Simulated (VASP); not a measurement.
# Al2Zn (P-3m1) in VASP: notebook

The runs below take Al2Zn through single point, with PBEsol.

Everything below comes from runs of VASP 6.6.1. Logs are shortened: lines on timing, memory, paths and dates and some standing lists are left out, and cuts for length are marked.

### 1 The cell of the first run

The structure is trigonal, space group P-3m1 (No. 164). The conventional cell has a = 2.820 Å, b = 2.820 Å, c = 7.878 Å, α = 90.00°, β = 90.00°, γ = 120.00°. Within 3.7 Å of Al (site symmetry 3m) lie 9 Al at 2.82 to 3.15 Å and 3 Zn at 3.06 Å. Zn (site symmetry -3m) has 6 Zn at 2.82 Å and 6 Al at 3.06 Å within 3.7 Å.

### 2 Single point, PBEsol (18.09 Å³/atom)

File INCAR:

```
SYSTEM = Al2Zn
PREC = Accurate ; ENCUT = 520
EDIFF = 1E-7 ; ISMEAR = 0
SIGMA = 0.15 ; LREAL = .FALSE.
LASPH = .TRUE. ; NELM = 60
ALGO = Fast ; ISIF = 2
LWAVE = .FALSE. ; LCHARG = .TRUE.
GGA = PS ; LELF = .TRUE.
LVHAR = .TRUE. ; NBANDS = 16
```

File KPOINTS:

```
Automatic mesh
0
G
  18 18 6
  0 0 0
```

File POSCAR:

```
Al2Zn
1.0
    2.8201477115      0.0000000000      0.0000000000
   -1.4100738558      2.4423195606      0.0000000000
    0.0000000000      0.0000000000      7.8775186025
Al Zn
2 1
Direct
    0.3333333333      0.6666666667      0.3290843613
    0.6666666667      0.3333333333      0.6709156387
    0.0000000000      0.0000000000      0.0000000000
```

Potentials or basis: VASP PAW PBE potentials, release 64 (Al, Zn).

Command:

```console
$ cat potpaw_PBE.64/Al/POTCAR potpaw_PBE.64/Zn/POTCAR > POTCAR
$ mpirun -np 1 vasp_std > vasp.out
```

OUTCAR:

```text
SYSTEM = Al2Zn
   PREC = Accurate
   ENCUT = 520
   EDIFF = 1E-7
   ISMEAR = 0
   LREAL = .FALSE.
   LASPH = .TRUE.
   NELM = 60
   ISIF = 2
   GGA = PS

 ion  position               nearest neighbor table
   1  0.333  0.667  0.329-   3 3.06   3 3.06   3 3.06   2 3.15   2 3.15   2 3.15
   2  0.667  0.333  0.671-   3 3.06   3 3.06   3 3.06   1 3.15   1 3.15   1 3.15
   3  0.000  0.000  0.000-   1 3.06   2 3.06   2 3.06   1 3.06   2 3.06   1 3.06

  LATTYP: Found a hexagonal cell.
 ALAT       =     2.8201477115
 C/A-ratio  =     2.7933000000

  Lattice vectors:

 A1 = (   2.8201477115,   0.0000000000,   0.0000000000)
 A2 = (  -1.4100738558,   2.4423195606,   0.0000000000)
 A3 = (   0.0000000000,   0.0000000000,   7.8775186025)

Analysis of symmetry for initial positions (statically):
=====================================================================
 Subroutine PRICEL returns:
 Original cell was already a primitive cell.

 Routine SETGRP: Setting up the symmetry group for a
 hexagonal supercell.

 Subroutine GETGRP returns: Found 12 space group operations
 (whereof 12 operations were pure point group operations)
 out of a pool of 24 trial point group operations.

The static configuration has the point symmetry D_3d.

Analysis of symmetry for dynamics (positions and initial velocities):
=====================================================================
 Subroutine PRICEL returns:
 Original cell was already a primitive cell.

 Routine SETGRP: Setting up the symmetry group for a
 hexagonal supercell.

 Subroutine GETGRP returns: Found 12 space group operations
 (whereof 12 operations were pure point group operations)
 out of a pool of 24 trial point group operations.

The dynamic configuration has the point symmetry D_3d.

 Subroutine INISYM returns: Found 12 space group operations
 (whereof 12 operations are pure point group operations),
 and found     1 'primitive' translations

----------------------------------------------------------------------------------------

                                     Primitive cell

  volume of cell :      54.2580

  direct lattice vectors                    reciprocal lattice vectors
     2.820147712  0.000000000  0.000000000     0.354591356  0.204723415  0.000000000
    -1.410073856  2.442319561  0.000000000     0.000000000  0.409446829  0.000000000
     0.000000000  0.000000000  7.877518603     0.000000000  0.000000000  0.126943528

  length of vectors
     2.820147712  2.820147712  7.877518603     0.409446829  0.409446829  0.126943528

  position of ions in fractional coordinates (direct lattice)
     0.333333333  0.666666667  0.329084361
     0.666666667  0.333333333  0.670915639
     0.000000000  0.000000000  0.000000000

  ion indices of the primitive-cell ions
   primitive index   ion index
                 1           1
                 2           2
                 3           3

----------------------------------------------------------------------------------------

 KPOINTS: Automatic mesh

Automatic generation of k-mesh.
 Grid dimensions read from file:
 generate k-points for:   18   18    6

 Generating k-lattice:

  Cartesian coordinates                     Fractional coordinates (reciprocal lattice)
     0.019699520  0.011373523  0.000000000     0.055555556  0.000000000  0.000000000
     0.000000000  0.022747046  0.000000000     0.000000000  0.055555556  0.000000000
     0.000000000  0.000000000  0.021157255     0.000000000  0.000000000  0.166666667

  Length of vectors
     0.022747046  0.022747046  0.021157255

  Shift w.r.t. Gamma in fractional coordinates (k-lattice)
     0.000000000  0.000000000  0.000000000

 Subroutine IBZKPT returns following result:
 ===========================================

 Found    202 irreducible k-points:

 Following reciprocal coordinates:
            Coordinates               Weight
  0.000000  0.000000  0.000000      1.000000
  0.055556  0.000000  0.000000      6.000000
  0.111111  0.000000  0.000000      6.000000
  0.166667  0.000000  0.000000      6.000000
  0.222222  0.000000  0.000000      6.000000
  0.277778  0.000000  0.000000      6.000000
[... 16 lines left out ...]
  0.333333  0.111111  0.000000     12.000000
  0.388889  0.111111  0.000000     12.000000
 [... further k-points ...]
   k-points           NKPTS =    202   k-points in BZ     NKDIM =    202   number of bands    NBANDS=     16
   number of dos      NEDOS =    301   number of ions     NIONS =      3
   total plane-waves  NPLWV =  34560
   dimension x,y,z NGX =    24 NGY =   24 NGZ =   60
   dimension x,y,z NGXF=    48 NGYF=   48 NGZF=  120
   ions per type =               2   1
   NGX,Y,Z   is equivalent  to a cutoff of  14.15, 14.15, 12.66 a.u.
   NGXF,Y,Z  is equivalent  to a cutoff of  28.30, 28.30, 25.32 a.u.
 SYSTEM =  Al2Zn
   PREC   = accura    normal or accurate (medium, high low for compatibility)
   ISTART =      0    job   : 0-new  1-cont  2-samecut
   ICHARG =      2    charge: 1-file 2-atom 10-const
   ISPIN  =      1    spin polarized calculation?
   LNONCOLLINEAR =      F non collinear calculations
   LSORBIT =      F    spin-orbit coupling
   LASPH  =      T    aspherical Exc in radial PAW
   ENCUT  =  520.0 eV  38.22 Ry    6.18 a.u.   5.24  5.24 14.65*2*pi/ulx,y,z
   NELM   =     60;   NELMIN=  2; NELMDL= -5     # of ELM steps
   EDIFF  = 0.1E-06   stopping-criterion for ELM
   LREAL  =      F    real-space projection
   EDIFFG = 0.1E-05   stopping-criterion for IOM
   NSW    =      0    number of steps for IOM
   IBRION =     -1    ionic relax: 0-MD 1-quasi-New 2-CG
   NFREE  =      0    steps in history (QN), initial steepest desc. (CG)
   ISIF   =      2    stress and relaxation
   ISYM   =      2    0-nonsym 1-usesym 2-fastsym
   POTIM  = 0.5000    time-step for ionic-motion
   TEBEG  =    0.0;   TEEND  =   0.0 temperature during run
   PSTRESS=    0.0 pullay stress
   NELECT =      18.0000    total number of electrons
   NUPDOWN=      -1.0000    fix difference up-down
   EMIN   =  10.00;   EMAX   =-10.00  energy-range for DOS
   EFERMI =   0.00;   METHOD = LEGACY
   ISMEAR =     0;   SIGMA  =   0.15  broadening in eV -4-tet -1-fermi 0-gaus
   EFERMI_NEDOS =   21; number of points for ismear=-14 and -15
   IALGO  =     68    algorithm
   IMIX   =      4    mixing-type and parameters
     AMIX     =   0.40;   BMIX     =  1.00
     AMIX_MAG =   1.60;   BMIX_MAG =  1.00
  volume/ion in A,a.u.               =      18.09       122.05
  Fermi-wavevector in a.u.,A,eV,Ry     =   1.133299  2.141624 17.474861  1.284366
  Thomas-Fermi vector in A             =   2.270001
   LORBIT       =      0    0 simple, 1 ext, 2 COOP (PROOUT), +10 PAW based schemes
   GGA     = PS    functional components
   LHFCALC =     F    Hartree Fock is set to
   AEXX    =    0.0000 exact exchange contribution
   IVDW    =     0    specifies the selected vdW correction
   LEPSILON=     F    determine dielectric tensor
   LRPA    =     F    only Hartree local field effects (RPA)
 non-spin polarized calculation
 RMM-DIIS sequential band-by-band and
 Gauss-broadening in eV      SIGMA  =   0.15
  energy-cutoff  :      520.00
  volume of cell :       54.26
 maximum number of plane-waves:      1480
 NGX is ok and might be reduce to    24
   NGX = 11   NGY = 11   NGZ = 29

 number of electron      17.9999989 magnetization

 Free energy of the ion-electron system (eV)
  ---------------------------------------------------
  ext. energy  EPLUGINS =         0.00000000
  ---------------------------------------------------
  free energy    TOTEN  =        -9.42782289 eV

  energy without entropy =       -9.41350601  energy(sigma->0) =       -9.42066445

 E-fermi :   5.2857     XC(G=0): -10.2226

 val. band max:        5.2854025989   @ k =   0.2778   0.2222   0.1667
 cond. band min:       5.2967976914   @ k =   0.2778   0.0000   0.1667
 fundamental gap:      0.0113950925
 Fermi energy:         5.2857113316

 k-point     1 :       0.0000    0.0000    0.0000
  band No.  band energies     occupation
      1      -4.8391      2.00000
      2      -2.7178      2.00000
      3      -2.6683      2.00000
      4      -1.9940      2.00000
      5      -1.9940      2.00000
      6      -1.6638      2.00000
[... 8 lines left out ...]
     15      17.8875      0.00000
     16      17.8875      0.00000

 k-point     2 :       0.0556    0.0000    0.0000
  band No.  band energies     occupation
      1      -4.7620      2.00000
      2      -2.6674      2.00000
      3      -2.6082      2.00000
      4      -2.0020      2.00000
      5      -1.9783      2.00000
      6      -1.6666      2.00000
[... 8 lines left out ...]
     15      17.6701      0.00000
     16      18.3013      0.00000

 k-point     3 :       0.1111    0.0000    0.0000
  band No.  band energies     occupation
      1      -4.5316      2.00000
      2      -2.5347      2.00000
      3      -2.4449      2.00000
      4      -2.0215      2.00000
      5      -1.9328      2.00000
      6      -1.6748      2.00000
[... 8 lines left out ...]
     15      16.4665      0.00000
     16      17.3912      0.00000

 k-point     4 :       0.1667    0.0000    0.0000
  band No.  band energies     occupation
      1      -4.1505      2.00000
      2      -2.3822      2.00000
      3      -2.2546      2.00000
      4      -2.0312      2.00000
      5      -1.8622      2.00000
      6      -1.6873      2.00000
[... 8 lines left out ...]
     15      15.9348      0.00000
     16      16.5722      0.00000
[... 324 lines left out ...]
 k-point    22 :       0.2778    0.1111    0.0000
  band No.  band energies     occupation
      1      -2.3359      2.00000
      2      -2.1668      2.00000
      3      -2.1190      2.00000
      4      -1.7989      2.00000
      5      -1.7653      2.00000
      6      -1.3772      2.00000
[... 8 lines left out ...]
     15      12.1139      0.00000
     16      13.5839      0.00000

 k-point    23 :       0.3333    0.1111    0.0000
  band No.  band energies     occupation
      1      -2.3575      2.00000
      2      -2.1897      2.00000
      3      -1.9157      2.00000
      4      -1.7858      2.00000
      5      -1.6258      2.00000
      6      -0.6632      2.00000
[... 8 lines left out ...]
     15      11.7716      0.00000
     16      13.1130      0.00000

 k-point    24 :       0.3889    0.1111    0.0000
  band No.  band energies     occupation
      1      -2.3854      2.00000
      2      -2.2058      2.00000
      3      -1.8466      2.00000
      4      -1.7979      2.00000
      5      -1.5569      2.00000
      6       0.3996      2.00000
[... 8 lines left out ...]
     15      11.5459      0.00000
     16      12.3439      0.00000

 [... further k-points ...]

------------------------ aborting loop because EDIFF is reached ----------------------------------------

  FORCE on cell =-STRESS in cart. coord.  units (eV):
  Direction    XX          YY          ZZ          XY          YZ          ZX
  --------------------------------------------------------------------------------------
  -------------------------------------------------------------------------------------
  Total       -1.9999346     -1.9999346     -3.5669604      0.0000000      0.0000000     -0.0000000
  in kB      -59.0558064    -59.0558064   -105.3283037      0.0000000      0.0000000     -0.0000000
  external PRESSURE =     -74.4799722 kB  Pullay stress =       0.0000000 kB

 VOLUME and BASIS-vectors are now :
 -----------------------------------------------------------------------------
  energy-cutoff  :      520.00
  volume of cell :       54.26
      direct lattice vectors                 reciprocal lattice vectors
     2.820147712  0.000000000  0.000000000     0.354591356  0.204723415  0.000000000
    -1.410073856  2.442319561  0.000000000     0.000000000  0.409446829  0.000000000
     0.000000000  0.000000000  7.877518603     0.000000000  0.000000000  0.126943528

 POSITION                                       TOTAL-FORCE (eV/Angst)
 -----------------------------------------------------------------------------------
     -0.00000      1.62821      2.59237        -0.000000     -0.000000      0.029988
      1.41007      0.81411      5.28515         0.000000      0.000000     -0.029988
      0.00000      0.00000      0.00000        -0.000000      0.000000      0.000000
 -----------------------------------------------------------------------------------
    total drift:                                0.000000      0.000000      0.000000

  FREE ENERGIE OF THE ION-ELECTRON SYSTEM (eV)
  ---------------------------------------------------
  free  energy   TOTEN  =        -9.4278228897 eV

  energy  without entropy=       -9.4135060054  energy(sigma->0) =       -9.42066445
```

It took 3.4 min on 1 thread of Intel Xeon Platinum 8259CL at 2.50GHz (Skylake/Cascade Lake), shared host; peak memory 0.3 GiB.

What came out:

```
Free energy            : -9.4278 eV
Pressure               : -7.4 GPa
Largest force          : 0.030 eV/Å
Band gap on the k mesh : zero (bands 9 and 10 overlap by 3.01 eV)
```

Forces in eV/Å, atoms in the order of the input:
```
Al   0.000  0.000  0.030
Al   0.000  0.000 -0.030
Zn   0.000  0.000  0.000
```

Caveat: the cell stands under tension; the PAW data sets were made with another functional, which shifts forces and pressure a little.

### 3 Single point, PBEsol (18.09 Å³/atom)

File INCAR:

```
ALGO = Fast
EDIFF = 1E-6
ENCUT = 520
GGA = PS
ISIF = 2
ISMEAR = 0
LASPH = T
LCHARG = F
LREAL = F
LWAVE = F
NBANDS = 16
NELM = 100
PREC = Accurate
SIGMA = 0.15
```

File KPOINTS:

```
k-points
0
Gamma
  18 18 6
```

File POSCAR:

```
Al2Zn
1.0
    2.9365188106      0.0000000000      0.0000000000
   -1.4682594053      2.5430998886      0.0000000000
    0.0000000000      0.0000000000      7.2655345980
Al Zn
2 1
Direct
    0.3333333333      0.6666666667      0.3290843613
    0.6666666667      0.3333333333      0.6709156387
    0.0000000000      0.0000000000      0.0000000000
```

Potentials or basis: VASP PAW PBE potentials, release 64 (Al, Zn).

Command:

```console
$ cat potpaw_PBE.64/Al/POTCAR potpaw_PBE.64/Zn/POTCAR > POTCAR
$ mpirun -np 1 vasp_std > vasp.out
```

It took 2.3 min on 1 thread of Intel Xeon Platinum 8259CL at 2.50GHz (Skylake/Cascade Lake), shared host; peak memory 0.3 GiB.

The run converged. Its results:

```
Free energy            : -9.4898 eV
Pressure               : -8.6 GPa
Largest force          : 0.009 eV/Å
Band gap on the k mesh : zero (bands 9 and 10 overlap by 3.75 eV)
```

Forces in eV/Å, atoms in the order of the input:
```
Al   0.000  0.000 -0.009
Al   0.000  0.000  0.009
Zn   0.000  0.000  0.000
```

Stress tensor (GPa, compression positive):
```
-8.85  0.00  0.00
 0.00 -8.85  0.00
 0.00  0.00 -8.13
```

Levels at points of the mesh, in eV from the Fermi level:
| k point | band 7 | band 8 | band 9 | band 10 | band 11 | band 12 |
| --- | --- | --- | --- | --- | --- | --- |
| (0.00, 0.00, 0.00) | -7.04 | -6.74 | 0.94 | 1.38 | 10.77 | 10.77 |
| (0.50, 0.00, 0.00) | -4.20 | -2.22 | -1.40 | -1.32 | -0.72 | 5.78 |
| (0.00, 0.00, 0.50) | -7.04 | -3.73 | -3.54 | 6.81 | 7.36 | 10.82 |
| (0.50, 0.00, 0.50) | -3.91 | -3.29 | -3.08 | 1.78 | 1.86 | 1.95 |

Caveat: the cell stands under tension; the PAW data sets were made with another functional, which shifts forces and pressure a little.

### 4 Single point, PBEsol (18.09 Å³/atom)

File INCAR:

```
ALGO = Fast ; EDIFF = 1E-6
ENCUT = 520 ; GGA = PS
ISIF = 2 ; ISMEAR = 0
LASPH = True ; LCHARG = True
LELF = True ; LREAL = False
LVHAR = True ; LWAVE = False
NBANDS = 16 ; NELM = 100
PREC = Accurate ; SIGMA = 0.15
```

KPOINTS is that of step 3.

File POSCAR:

```
Al2Zn
1.0
    3.0577165567      0.0000000000      0.0000000000
   -1.5288582784      2.6480602157      0.0000000000
    0.0000000000      0.0000000000      6.7009858341
Al Zn
2 1
Direct
    0.3333333333      0.6666666667      0.3290843613
    0.6666666667      0.3333333333      0.6709156387
    0.0000000000      0.0000000000      0.0000000000
```

Command:

```console
$ cat potpaw_PBE.64/Al/POTCAR potpaw_PBE.64/Zn/POTCAR > POTCAR
$ mpirun -np 1 vasp_std > vasp.out
```

It took 1.8 min on 1 thread of Intel Xeon Platinum 8259CL at 2.50GHz (Skylake/Cascade Lake), shared host; peak memory 0.3 GiB.

It converged, with:

```
Free energy            : -9.4804 eV
Pressure               : -8.0 GPa
Largest force          : 0.031 eV/Å
Band gap on the k mesh : zero (bands 9 and 10 overlap by 4.91 eV)
```

Forces on the atoms (eV/Å):
```
Al   0.000  0.000 -0.031
Al   0.000  0.000  0.031
Zn   0.000  0.000  0.000
```

Stress tensor (GPa, compression positive):
```
-8.23  0.00  0.00
 0.00 -8.23  0.00
 0.00  0.00 -7.58
```

Levels at points of the mesh, in eV from the Fermi level:
```tsv
k point	band 7	band 8	band 9	band 10	band 11	band 12
(0.00, 0.00, 0.00)	-6.89	-6.39	2.79	3.42	9.13	9.13
(0.50, 0.00, 0.00)	-4.51	-2.09	-1.39	-1.23	-0.67	4.54
(0.00, 0.00, 0.50)	-7.12	-2.99	-2.03	9.18	9.18	9.35
(0.50, 0.00, 0.50)	-4.18	-3.55	-3.43	2.06	2.64	2.86
```

Caveat: the cell stands under tension; the PAW data sets were made with another functional, which shifts forces and pressure a little.

### 5 Overview

```tsv
cell	further INCAR settings	gap on the mesh (eV)	pressure (GPa)	largest force (eV/Å)
a = 2.820, b = 2.820, c = 7.878 Å, angles 90.0, 90.0, 120.0°, 3 atoms	ALGO = Fast; EDIFF = 1e-07; NBANDS = 16	none	-7.4	0.03
a = 2.937, b = 2.937, c = 7.266 Å, angles 90.0, 90.0, 120.0°, 3 atoms	ALGO = Fast; EDIFF = 1e-06; NBANDS = 16	none	-8.6	0.01
a = 3.058, b = 3.058, c = 6.701 Å, angles 90.0, 90.0, 120.0°, 3 atoms	ALGO = Fast; EDIFF = 1e-06; NBANDS = 16	none	-8.0	0.03
```

Alike in all rows: task single point; level PBEsol; potentials or basis VASP PAW PBE potentials, release 64 (Al, Zn); no spin polarisation; k mesh 18 × 18 × 6; cutoff (eV) 520; smearing gaussian 0.15 eV.

Caveats: the cell stands under tension; the PAW data sets were made with another functional, which shifts forces and pressure a little.

Absolute energies hang on the potentials; compare differences alone.
